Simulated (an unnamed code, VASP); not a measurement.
**SnS2: VASP beside the unnamed code**

Wanted: the spread between two codes on one cell, functional and k mesh. The cell is taken from a series of VASP runs on this material, whose earlier steps may have relaxed, scaled or displaced it; both programs get it as it stands.

Method: plane waves, with VASP 6.6.1 beside it; zone-centre phonons at PBEsol with D3(BJ), in the unnamed code.

### 1. Starting point

Symmetry: P-3m1, No. 164, trigonal system. Conventional cell: a = 3.625 Å, b = 3.625 Å, c = 5.573 Å, α = 90.00°, β = 90.00°, γ = 120.00°. Nearest to Sn lie 6 S at 2.56 Å. Nearest to S lie 3 Sn at 2.56 Å. Farther neighbours and most contacts between anions are not listed.

### 2. The unnamed code: zone-centre phonons, PBEsol with D3(BJ)

The unnamed code runs on its default PAW (the set named soft_2) files.

Second derivatives magnify differences that forces hide, and they need a tight electronic threshold.

The input, input.yaml:

```yaml
crystal:
  lattice:
    - [3.624706136, 0.0, 0.0]
    - [-1.812353068, 3.139087595, 0.0]
    - [0.0, 0.0, 5.5734214735]
  atoms:
    - { symbol: Sn, position: [0.0, 0.0, 0.0] }
    - { symbol: S, position: [0.6666666667, 0.3333333333, 0.7355197831] }
    - { symbol: S, position: [0.3333333333, 0.6666666667, 0.2644802169] }
hamiltonian:
  xc: pbesol
  pseudopotentials: { kind: paw }
  dispersion: d3bj
kpoints:
  mp_grid: { grid: [10, 10, 6] }
scf:
  occupations: { method: gaussian, width: 0.03 }
phonons:
  method: dfpt
  qpoints: [[0, 0, 0]]
```

Run with:

```console
$ dft run input.yaml --threads 4 --pin off --max-ram 9216MiB --backend cpu --events-out ev --progress --plain --runs-dir out
```

Numbers of over 12 decimals in the logs are rounded to 6 here.

The log of the run:

```text
Engine: dft, aarch64-unknown-linux-gnu
Pseudopotentials: kind: paw
Pseudopotential: Sn, paw, valence charge 14, recommended cutoff 420 eV (normal), Sn.paw
Pseudopotential: S, paw, valence charge 6, recommended cutoff 420 eV (normal), S.paw
Functional definition: PBEsol
  exchange = pbesol_x
  correlation = pbesol_c
Crystal: 3 atoms, lattice volume = 63.416 Å³
Basis set: ecut = 420 eV, 1231 PW (Γ), exchange–correlation on 50×50×80 points (8 copies of the dense FFT grid, shifted against one another)
Bands: 17, of which v1, the nominal top of the filled ones, is band 13 counted from 1 (12 counted from 0)
Symmetry: 12 space group operations
k-points: 172 of 600 (irreducible under 2 space group operations, time reversal used)
Non-local potential: Sn, projectors of the file, l = 0: 2, l = 1: 2, l = 2: 2, l = 3: 2
Non-local potential: S, projectors of the file, l = 0: 2, l = 1: 2, l = 2: 2
PAW form: soft (Blöchl's): semilocal exchange-correlation on the pseudo side does not see the compensation charge
PAW frozen core: Sn, regenerated for the run's functional, and the local potential with it (the file was generated under x = pbe(κ = 0.804, μ = 0.219515), c = pbe(β = 0.066725))
PAW frozen core: S, regenerated for the run's functional, and the local potential with it (the file was generated under x = pbe(κ = 0.804, μ = 0.219515), c = pbe(β = 0.066725))
PAW one-centre angular grid: Sn, 590 points (default); XC on 64 Gauss nodes
PAW one-centre angular grid: S, 110 points (default); XC on 64 Gauss nodes
Initial density: superposition of atomic densities (neutral atoms: chi_scale 0, normalization atom), corrected by the library's trained network
Initial wavefunctions: pseudopotential atomic-orbital guess
Functional: x = pbesol(κ = 0.804, μ = 0.123457), c = pbesol(β = 0.046)
SCF iter   1: F=—  HF=-7721.720507 eV  |F-HF|=—  |Δ(HF+E_count)|=         —  Δρ=4.91e-3  dr2=2.49e-2  ethr=1.77e-3  ⟨swp⟩=6.3  Hψ=17456  notcnv=0
preconditioner: auto → Resta (q_TF=auto, 2.352 Å⁻¹)  ε∞=3.2  [insulator: Δε(μ)=0.941 eV  Ē_g=16.063 eV  σ=0.030 eV  W_gap=1.00  n_scr=22 (ndim 8)  ℏωp=23.8 eV  f_vac=0.011  D(μ)=0.00/eV (n_scr^D=0)  ε∞_Penn≈3.2]
SCF iter   2: F=—  HF=-7721.712533 eV  |F-HF|=—  |Δ(HF+E_count)|=   7.97e-3  Δρ=1.98e-3  dr2=2.67e-3  ethr=9.58e-5  ⟨swp⟩=2.6  Hψ=5566  notcnv=0
SCF iter   3: F=—  HF=-7721.711868 eV  |F-HF|=—  |Δ(HF+E_count)|=   6.65e-4  Δρ=5.07e-4  dr2=1.35e-4  ethr=1.03e-5  ⟨swp⟩=2.0  Hψ=5673  notcnv=0
SCF iter   4: F=—  HF=-7721.711880 eV  |F-HF|=—  |Δ(HF+E_count)|=   1.19e-5  Δρ=2.22e-4  dr2=2.79e-5  ethr=5.19e-7  ⟨swp⟩=2.0  Hψ=5072  notcnv=0
SCF iter   5: F=—  HF=-7721.711893 eV  |F-HF|=—  |Δ(HF+E_count)|=   1.27e-5  Δρ=2.80e-5  dr2=5.23e-7  ethr=1.07e-7  ⟨swp⟩=2.4  Hψ=4078  notcnv=0
SCF iter   6: F=—  HF=-7721.711893 eV  |F-HF|=—  |Δ(HF+E_count)|=   1.14e-7  Δρ=5.18e-6  dr2=1.62e-8  ethr=2.01e-9  ⟨swp⟩=2.0  Hψ=5026  notcnv=0
SCF iter   7: F=—  HF=-7721.711893 eV  |F-HF|=—  |Δ(HF+E_count)|=   3.85e-8  Δρ=1.02e-6  dr2=8.16e-10  ethr=6.23e-11  ⟨swp⟩=2.0  Hψ=4205  notcnv=0
SCF iter   8: F=—  HF=-7721.711893 eV  |F-HF|=—  |Δ(HF+E_count)|=   1.06e-9  Δρ=2.29e-7  dr2=3.59e-11  ethr=3.14e-12  ⟨swp⟩=2.0  Hψ=5141  notcnv=0
SCF iter   9: F=-7721.711893 eV  HF=-7721.711893 eV  |F-HF|=1.82e-12  |Δ(HF+E_count)|=  3.64e-11  Δρ=3.54e-8  dr2=1.20e-12  ethr=1.00e-12  ⟨swp⟩=6.1  Hψ=12568  notcnv=0
SCF 1 converged in 9 iterations: F = -7721.711893 eV  dr2 = 1.20e-12
  greatest PAW one-centre occupation: 0.994 electrons in one spin orbital (limit 2), on the Sn atom at site 0 (counted from 0), in its partial waves of l = 2
DFPT response loops at Γ: preconditioner auto → Resta (q_TF=auto, 2.352 Å⁻¹)  ε∞=7.8 (no band partly filled); β = 1.00, the filter's whole step (`scf.mixing.beta` (0.50) is not read by the response loops at its default; to damp them type it under 1.00, their step now; it binds the ground state too); Broyden in place of MSR1
SCF converged after 9 iterations
Free energy (F): -7721.711893 eV
Harris-Foulkes:  -7721.711893 eV  (|F-HF|=1.82e-12)
Internal energy: -7721.711893 eV  (E = F + TS)
E sigma→0 (E₀):  -7721.711893 eV
Fermi energy:    8.201906 eV
--- Per-component energies (eV) ---
  E_band       = -97.311735
  E_kinetic    = 401.915400
  E_local      = -1421.404861  (includes V_loc(G=0)·N_el)
  E_nonlocal   = 29.273713
  E_hartree    = 768.714669
  E_xc         = -570.150690
  E_vxc        = -270.440993  (∫ρ·V_xc dr)
  E_paw        = -5239.540372  (= ΣΔE_a)
  E_vpaw       = -374.084357  (= ΣTr[D̂ρ^β])
  E_aug_tail   = 0.000003  (compensation charges beyond the density's cutoff)
  E_ewald      = -1690.009333
  E_disp       = -0.919160  (pairwise vdW)
  E_core_change = 0.408738  (= ΣΔE_core)
  E_smearing   = -0.000000  (= −TS)
  E_closure    = -0.000000  (closes the sum)
  Σ components = -7721.711893   (vs F -7721.711893, Δ=0.00e0)
--- Band table (eV; the first three rows and the last of 172) ---
  k-point 0: bands = [... 9 lower, 6.7646, 6.9446, 6.9446, 7.7056, 9.2903, 10.9007, 12.8518, 12.8518]
  k-point 1: bands = [... 9 lower, 6.6960, 6.9837, 7.0374, 7.0374, 9.8169, 10.9437, 12.7305, 12.7305]
  k-point 2: bands = [... 9 lower, 6.6213, 6.6213, 7.1618, 7.1618, 10.4651, 11.0211, 12.5066, 12.5066]
  k-point 171: bands = [... 9 lower, 4.2037, 4.5702, 5.8229, 6.7895, 9.7076, 13.0545, 13.9017, 14.0763]
--- Phonons (Γ-DFPT): 4 representative perturbations + reference, on 172 of 600 k-points (Σ response iterations 12) ---
  k mesh reduced under 2 symmetry operations, with k and −k counted as one. Each operation leaves every solved perturbation unchanged. A smaller set is not used because it would not reduce the number of displacements times k-points to solve
  ASR residual: 1.783e-5 → 0.000e0 eV/Å²; symmetrization residual: 6.253e-6 eV/Å²
  pairwise dispersion correction: d3bj (s6 = 1.0, s8 = 2.9491, a1 = 0.4466, a2_bohr = 6.1742), with the weights of each atom's references fixed at the reference crystal's, and the forces and stress that the weights' published response gives there kept as a pressure on the atom's counted neighbours (hamiltonian.dispersion)
  ASR residual per site (eV/Å²): 1.04e-5 1.78e-5 1.78e-5
  Γ frequencies (cm⁻¹): 0.00 0.00 0.00 210.21 210.21 220.30 220.30 313.89 338.93
  non-analytic LO–TO correction: not included (Born effective charges unavailable; polar crystals: no LO–TO splitting at Γ)
--- Phonons (arbitrary-q DFPT): 1 explicit q-point ---
  q = [0, 0, 0] (of the zone-centre solve; hermiticity 6.41e-7, symmetrization 9.49e-8): -0.00 -0.00 0.00 210.21 210.21 220.30 220.30 313.89 338.93
  sum rule: each row above includes the acoustic sum rule's correction from the zone centre's row sums; it moved no ω² by more than (0.39 cm⁻¹)²
```

Elapsed: 26 s, on 4 threads of Arm Neoverse V1, shared host; peak memory 0.84 GiB; 97 s of CPU time.

(Continued in part 2 of 2.)

[Lines on the potential files, build, host, timing and source positions are cut from VASP's logs without a mark.]

[Logs are printed without paths, hosts, clocks, repeated set-up lines and the standing remarks that a program may print on its own settings, such as how far it seeks lower states.]

[Hosts, paths, dates, database ids (printed as entryN), source tags and the programs' standing remarks are cut or masked in the printed files.]
